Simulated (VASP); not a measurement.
# CuS (Imm2) in VASP: a series of runs, part 2 of 2

VASP 6.6.1.

## Step 3: Single point, PBEsol+D3(BJ)

Contents of INCAR:

```
PREC = Accurate ; ENCUT = 520
EDIFF = 1E-6 ; ISMEAR = -1
SIGMA = 0.1 ; LREAL = F
LASPH = T ; NELM = 80
ALGO = Normal ; ISIF = 2
LWAVE = F ; LCHARG = F
GGA = PS ; IVDW = 12
NBANDS = 16
```

Contents of KPOINTS:

```
Automatic mesh
0
Gamma
  10 10 10
```

Contents of POSCAR:

```
CuS
1.0
    0.0000000000      2.5800300000      2.5800300000
    2.5800300000      0.0000000000      2.5800300000
    2.5800300000      2.5800300000      0.0000000000
Cu S
1 1
Direct
    0.2596898098      0.2403101902      0.2596898098
    0.0000000000      0.0000000000      0.0000000000
```

Potentials or basis: VASP PAW PBE potentials, release 64 (Cu, S).

Command:

```console
$ cat potpaw_PBE.64/Cu/POTCAR potpaw_PBE.64/S/POTCAR > POTCAR
$ mpirun -np 1 vasp_std > vasp.out
```

OUTCAR:

```text
PREC = Accurate
   ENCUT = 520
   EDIFF = 1E-6
   ISMEAR = -1
   LREAL = F
   LASPH = T
   NELM = 80
   ISIF = 2
   GGA = PS
   IVDW = 12
 IVDW          = 12

 ion  position               nearest neighbor table
   1  0.260  0.240  0.260-   2 2.21   2 2.21   2 2.26   2 2.26
   2  0.000  0.000  0.000-   1 2.21   1 2.21   1 2.26   1 2.26

  LATTYP: Found a face centered cubic cell.
 ALAT       =     5.1600600000

  Lattice vectors:

 A1 = (   0.0000000000,   2.5800300000,   2.5800300000)
 A2 = (   2.5800300000,   0.0000000000,   2.5800300000)
 A3 = (   2.5800300000,   2.5800300000,   0.0000000000)

Analysis of symmetry for initial positions (statically):
=====================================================================
 Subroutine PRICEL returns:
 Original cell was already a primitive cell.

 Routine SETGRP: Setting up the symmetry group for a
 face centered cubic supercell.

 Subroutine GETGRP returns: Found  4 space group operations
 (whereof  4 operations were pure point group operations)
 out of a pool of 48 trial point group operations.

The static configuration has the point symmetry C_2v.

Analysis of symmetry for dynamics (positions and initial velocities):
=====================================================================
 Subroutine PRICEL returns:
 Original cell was already a primitive cell.

 Routine SETGRP: Setting up the symmetry group for a
 face centered cubic supercell.

 Subroutine GETGRP returns: Found  4 space group operations
 (whereof  4 operations were pure point group operations)
 out of a pool of 48 trial point group operations.

The dynamic configuration has the point symmetry C_2v.

 Subroutine INISYM returns: Found  4 space group operations
 (whereof  4 operations are pure point group operations),
 and found     1 'primitive' translations

----------------------------------------------------------------------------------------

                                     Primitive cell

  volume of cell :      34.3482

  direct lattice vectors                    reciprocal lattice vectors
     0.000000000  2.580030000  2.580030000    -0.193796196  0.193796196  0.193796196
     2.580030000  0.000000000  2.580030000     0.193796196 -0.193796196  0.193796196
     2.580030000  2.580030000  0.000000000     0.193796196  0.193796196 -0.193796196

  length of vectors
     3.648713417  3.648713417  3.648713417     0.335664858  0.335664858  0.335664858

  position of ions in fractional coordinates (direct lattice)
     0.259689810  0.240310190  0.259689810
     0.000000000  0.000000000  0.000000000

  ion indices of the primitive-cell ions
   primitive index   ion index
                 1           1
                 2           2

----------------------------------------------------------------------------------------

 KPOINTS: Automatic mesh

Automatic generation of k-mesh.
 Grid dimensions read from file:
 generate k-points for:   10   10   10

 Generating k-lattice:

  Cartesian coordinates                     Fractional coordinates (reciprocal lattice)
    -0.019379620  0.019379620  0.019379620     0.100000000  0.000000000  0.000000000
     0.019379620 -0.019379620  0.019379620     0.000000000  0.100000000  0.000000000
     0.019379620  0.019379620 -0.019379620     0.000000000  0.000000000  0.100000000

  Length of vectors
     0.033566486  0.033566486  0.033566486

  Shift w.r.t. Gamma in fractional coordinates (k-lattice)
     0.000000000  0.000000000  0.000000000

 Subroutine IBZKPT returns following result:
 ===========================================

 Found    171 irreducible k-points:

 Following reciprocal coordinates:
            Coordinates               Weight
  0.000000  0.000000  0.000000      1.000000
  0.100000  0.000000  0.000000      4.000000
  0.000000  0.100000  0.000000      4.000000
  0.200000  0.000000  0.000000      4.000000
  0.000000  0.200000  0.000000      4.000000
  0.300000  0.000000  0.000000      4.000000
[... 16 lines left out ...]
  0.000000  0.400000  0.100000      8.000000
  0.100000  0.000000  0.400000      4.000000
 [... further k-points ...]
   k-points           NKPTS =    171   k-points in BZ     NKDIM =    171   number of bands    NBANDS=     16
   number of dos      NEDOS =    301   number of ions     NIONS =      2
   total plane-waves  NPLWV =  21952
   dimension x,y,z NGX =    28 NGY =   28 NGZ =   28
   dimension x,y,z NGXF=    56 NGYF=   56 NGZF=   56
   ions per type =               1   1
   NGX,Y,Z   is equivalent  to a cutoff of  12.76, 12.76, 12.76 a.u.
   NGXF,Y,Z  is equivalent  to a cutoff of  25.52, 25.52, 25.52 a.u.
 SYSTEM =  unknown system
   PREC   = accura    normal or accurate (medium, high low for compatibility)
   ISTART =      0    job   : 0-new  1-cont  2-samecut
   ICHARG =      2    charge: 1-file 2-atom 10-const
   ISPIN  =      1    spin polarized calculation?
   LNONCOLLINEAR =      F non collinear calculations
   LSORBIT =      F    spin-orbit coupling
   LASPH  =      T    aspherical Exc in radial PAW
   ENCUT  =  520.0 eV  38.22 Ry    6.18 a.u.   6.78  6.78  6.78*2*pi/ulx,y,z
   NELM   =     80;   NELMIN=  2; NELMDL= -5     # of ELM steps
   EDIFF  = 0.1E-05   stopping-criterion for ELM
   LREAL  =      F    real-space projection
   EDIFFG = 0.1E-04   stopping-criterion for IOM
   NSW    =      0    number of steps for IOM
   IBRION =     -1    ionic relax: 0-MD 1-quasi-New 2-CG
   NFREE  =      0    steps in history (QN), initial steepest desc. (CG)
   ISIF   =      2    stress and relaxation
   ISYM   =      2    0-nonsym 1-usesym 2-fastsym
   POTIM  = 0.5000    time-step for ionic-motion
   TEBEG  =    0.0;   TEEND  =   0.0 temperature during run
   PSTRESS=    0.0 pullay stress
   NELECT =      17.0000    total number of electrons
   NUPDOWN=      -1.0000    fix difference up-down
   EMIN   =  10.00;   EMAX   =-10.00  energy-range for DOS
   EFERMI =   0.00;   METHOD = LEGACY
   ISMEAR =    -1;   SIGMA  =   0.10  broadening in eV -4-tet -1-fermi 0-gaus
   EFERMI_NEDOS =   21; number of points for ismear=-14 and -15
   IALGO  =     38    algorithm
   IMIX   =      4    mixing-type and parameters
     AMIX     =   0.40;   BMIX     =  1.00
     AMIX_MAG =   1.60;   BMIX_MAG =  1.00
  volume/ion in A,a.u.               =      17.17       115.90
  Fermi-wavevector in a.u.,A,eV,Ry     =   1.294960  2.447120 22.815904  1.676922
  Thomas-Fermi vector in A             =   2.426510
   LORBIT       =      0    0 simple, 1 ext, 2 COOP (PROOUT), +10 PAW based schemes
   GGA     = PS    functional components
   LHFCALC =     F    Hartree Fock is set to
   AEXX    =    0.0000 exact exchange contribution
   IVDW    =    12    specifies the selected vdW correction
   LEPSILON=     F    determine dielectric tensor
   LRPA    =     F    only Hartree local field effects (RPA)
 non-spin polarized calculation
  energy-cutoff  :      520.00
  volume of cell :       34.35
 maximum number of plane-waves:       941
   NGX = 13   NGY = 13   NGZ = 13

 number of electron      17.0000012 magnetization

 Free energy of the ion-electron system (eV)
  ---------------------------------------------------
  ext. energy  EPLUGINS =         0.00000000
  ---------------------------------------------------
  free energy    TOTEN  =        -9.13116165 eV

  energy without entropy =       -9.07909073  energy(sigma->0) =       -9.10512619

 E-fermi :   4.5003     XC(G=0): -10.5009

 val. band max:        4.4981714868   @ k =   0.1000   0.0000   0.4000
 cond. band min:       4.5103868829   @ k =   0.4000   0.3000   0.4000
 fundamental gap:      0.0122153961
 Fermi energy:         4.5003038264

 k-point     1 :       0.0000    0.0000    0.0000
  band No.  band energies     occupation
      1      -9.3991      2.00000
      2       0.1263      2.00000
      3       0.2113      2.00000
      4       0.3071      2.00000
      5       1.8307      2.00000
      6       1.8368      2.00000
[... 8 lines left out ...]
     15      17.1650      0.00000
     16      18.3861      0.00000
[... 419 lines left out ...]
 k-point    24 :       0.1000    0.0000    0.4000
  band No.  band energies     occupation
      1      -8.4293      2.00000
      2      -0.8828      2.00000
      3       0.3642      2.00000
      4       0.5060      2.00000
      5       1.7921      2.00000
      6       1.9149      2.00000
[... 8 lines left out ...]
     15      18.3143      0.00000
     16      18.4812      0.00000

 [... further k-points ...]

------------------------ aborting loop because EDIFF is reached ----------------------------------------

 Edisp (eV)   -0.62856

 E8    (eV) :    -0.3875

  FORCE on cell =-STRESS in cart. coord.  units (eV):
  Direction    XX          YY          ZZ          XY          YZ          ZX
  --------------------------------------------------------------------------------------
  -------------------------------------------------------------------------------------
  Total      -0.93543    -0.95682    -0.93543     0.00000     0.00000    -0.34529
  in kB     -43.63346   -44.63112   -43.63346     0.00000     0.00000   -16.10619
  external pressure =      -43.97 kB  Pullay stress =        0.00 kB

 VOLUME and BASIS-vectors are now :
 -----------------------------------------------------------------------------
  energy-cutoff  :      520.00
  volume of cell :       34.35
      direct lattice vectors                 reciprocal lattice vectors
     0.000000000  2.580030000  2.580030000    -0.193796196  0.193796196  0.193796196
     2.580030000  0.000000000  2.580030000     0.193796196 -0.193796196  0.193796196
     2.580030000  2.580030000  0.000000000     0.193796196  0.193796196 -0.193796196

 POSITION                                       TOTAL-FORCE (eV/Angst)
 -----------------------------------------------------------------------------------
      1.29001      1.34001      1.29001         0.000000     -0.304487      0.000000
      0.00000      0.00000      0.00000        -0.000000      0.304487     -0.000000
 -----------------------------------------------------------------------------------
    total drift:                               -0.000002     -0.001007     -0.000002

  FREE ENERGIE OF THE ION-ELECTRON SYSTEM (eV)
  ---------------------------------------------------
  free  energy   TOTEN  =        -9.7597214767 eV

  energy  without entropy=       -9.7076505610  energy(sigma->0) =       -9.73368602
```

OSZICAR:

```text
N       E                     dE             d eps       ncg     rms          rms(c)
DAV:   1     0.834985836227E+02    0.83499E+02   -0.72690E+03  5528   0.130E+03
DAV:   2    -0.525788326951E+01   -0.88756E+02   -0.79045E+02  5960   0.243E+02
DAV:   3    -0.109673243691E+02   -0.57094E+01   -0.55037E+01  7072   0.607E+01
DAV:   4    -0.110946026725E+02   -0.12728E+00   -0.12712E+00  6376   0.859E+00
DAV:   5    -0.110987740116E+02   -0.41713E-02   -0.41709E-02  7752   0.174E+00    0.122E+01
DAV:   6    -0.112794918484E+02   -0.18072E+00   -0.24303E+01  5544   0.142E+02    0.103E+01
DAV:   7    -0.913638719423E+01    0.21431E+01   -0.62904E+00  6816   0.813E+01    0.273E+00
DAV:   8    -0.915447735064E+01   -0.18090E-01   -0.44400E-01  7928   0.151E+01    0.160E+00
DAV:   9    -0.913089343359E+01    0.23584E-01   -0.11035E-01  7808   0.991E+00    0.344E-01
DAV:  10    -0.913117768419E+01   -0.28425E-03   -0.55194E-03  8312   0.941E-01    0.242E-01
DAV:  11    -0.913120378229E+01   -0.26098E-04   -0.12265E-04  8736   0.170E-01    0.129E-01
DAV:  12    -0.913117081466E+01    0.32968E-04   -0.25243E-04  7096   0.501E-01    0.591E-02
DAV:  13    -0.913116102856E+01    0.97861E-05   -0.21277E-05  8528   0.131E-01    0.358E-02
DAV:  14    -0.913116164533E+01   -0.61677E-06   -0.17014E-06  5288   0.103E-02
   1 F= -.97597215E+01 E0= -.97336860E+01  d E =-.520709E-01
```

stdout:

```text
POSCAR found type information on POSCAR CuS
 POSCAR found :  2 types and       2 ions
 scaLAPACK will be used
 -----------------------------------------------------------------------------
|                                                                             |
|                                                                             |
|     You enforced a specific xc type in the INCAR file but a different       |
|     I HOPE YOU KNOW WHAT YOU ARE DOING!                                     |
|                                                                             |
 -----------------------------------------------------------------------------

 LDA part: xc-table for (Slater+PW92), standard interpolation
 POSCAR, INCAR and KPOINTS ok, starting setup
 FFT: planning ... GRIDC
 FFT: planning ... GRID_SOFT
 FFT: planning ... GRID
 WAVECAR not read
 entering main loop
```

It took 2.5 min on 1 thread of Intel Xeon 8259CL, shared host; peak memory 0.23 GiB.

Results:

| Quantity | Value |
| --- | --- |
| Free energy | -9.7597 eV |
| Pressure | -4.4 GPa |
| Largest force | 0.304 eV/Å |
| Band gap on the k mesh | zero (an odd number of electrons rules out a gap without spin polarisation) |
| Dispersion energy per atom | -0.314 eV |

Forces on the atoms (eV/Å):
```
Cu   0.000 -0.304  0.000
S    0.000  0.304  0.000
```

Levels at points of the mesh, in eV from the Fermi level:
```tsv
k point	band 6	band 7	band 8	band 9	band 10	band 11	band 12	band 13
(0.00, 0.00, 0.00)	-2.66	1.25	1.29	1.31	3.44	7.24	7.24	7.25
(0.50, 0.00, 0.00)	-2.59	-2.50	0.02	0.13	4.63	7.68	7.90	9.78
(0.00, 0.50, 0.00)	-2.57	-2.41	0.13	0.24	4.56	7.62	7.83	9.71
(0.50, 0.50, 0.00)	-2.47	-2.24	-1.54	-1.53	4.06	5.20	12.45	13.78
(0.50, 0.00, 0.50)	-2.47	-2.24	-1.62	-1.47	4.06	5.21	12.45	13.74
```

Caveat: the cell stands under tension; the PAW data sets were made with another functional, which shifts forces and pressure a little.

## Step 4: Single point, PBEsol+D3(BJ)

Contents of INCAR:

```
PREC = Accurate
ENCUT = 520
EDIFF = 1E-6
ISMEAR = -1
SIGMA = 0.1
LREAL = F
LASPH = T
NELM = 60
ALGO = Normal
ISIF = 2
LWAVE = F
LCHARG = F
GGA = PS
IVDW = 12
NBANDS = 16
```

KPOINTS is that of step 3.

POSCAR, as its differences from that of step 3:

```diff
@@ -8,3 +8,3 @@
 Direct
-    0.2596898098      0.2403101902      0.2596898098
+    0.2693796196      0.2306203804      0.2693796196
     0.0000000000      0.0000000000      0.0000000000
```

Command:

```console
$ cat potpaw_PBE.64/Cu/POTCAR potpaw_PBE.64/S/POTCAR > POTCAR
$ mpirun -np 1 vasp_std > vasp.out
```

Run time: 2.5 min. Hardware: 1 thread of Intel Xeon 8259CL, shared host; peak memory 0.23 GiB.

It converged, with:

```
Free energy                : -9.7368 eV
Pressure                   : -3.9 GPa
Largest force              : 0.614 eV/Å
Band gap on the k mesh     : zero (an odd number of electrons rules out a gap without spin polarisation)
Dispersion energy per atom : -0.314 eV
```

Forces on the atoms (eV/Å):
```
Cu   0.000 -0.614  0.000
S    0.000  0.614  0.000
```

Stress tensor (GPa, compression positive):
```
-3.81  0.00 -3.29
 0.00 -4.22  0.00
-3.29  0.00 -3.81
```

Levels at points of the mesh, in eV from the Fermi level:
| k point | band 6 | band 7 | band 8 | band 9 | band 10 | band 11 | band 12 | band 13 |
| --- | --- | --- | --- | --- | --- | --- | --- | --- |
| (0.00, 0.00, 0.00) | -2.66 | 1.20 | 1.29 | 1.31 | 3.46 | 7.25 | 7.26 | 7.27 |
| (0.50, 0.00, 0.00) | -2.59 | -2.54 | -0.09 | 0.14 | 4.66 | 7.60 | 8.05 | 9.81 |
| (0.00, 0.50, 0.00) | -2.55 | -2.37 | 0.13 | 0.35 | 4.53 | 7.48 | 7.92 | 9.67 |
| (0.50, 0.50, 0.00) | -2.48 | -2.22 | -1.55 | -1.52 | 4.04 | 5.18 | 12.43 | 13.77 |
| (0.50, 0.00, 0.50) | -2.49 | -2.23 | -1.69 | -1.40 | 4.04 | 5.21 | 12.44 | 13.69 |

Caveat: the cell stands under tension; the PAW data sets were made with another functional, which shifts forces and pressure a little.

## Step 5: Overview

```tsv
cell	gap on the mesh (eV)	pressure (GPa)	largest force (eV/Å)
as given, atomic positions A	none	-4.3	0.30
as given, atomic positions B	none	-4.4	0.30
as given, atomic positions C	none	-3.9	0.61
```

Alike in all rows: task single point; level PBEsol+D3(BJ); potentials or basis VASP PAW PBE potentials, release 64 (Cu, S); no spin polarisation; k mesh 10 × 10 × 10; cutoff (eV) 520; smearing fermi-dirac 0.1 eV.

Caveats: the cell stands under tension; the PAW data sets were made with another functional, which shifts forces and pressure a little.

Total energies depend on the potentials used, so only differences within one code and one set of settings carry meaning.
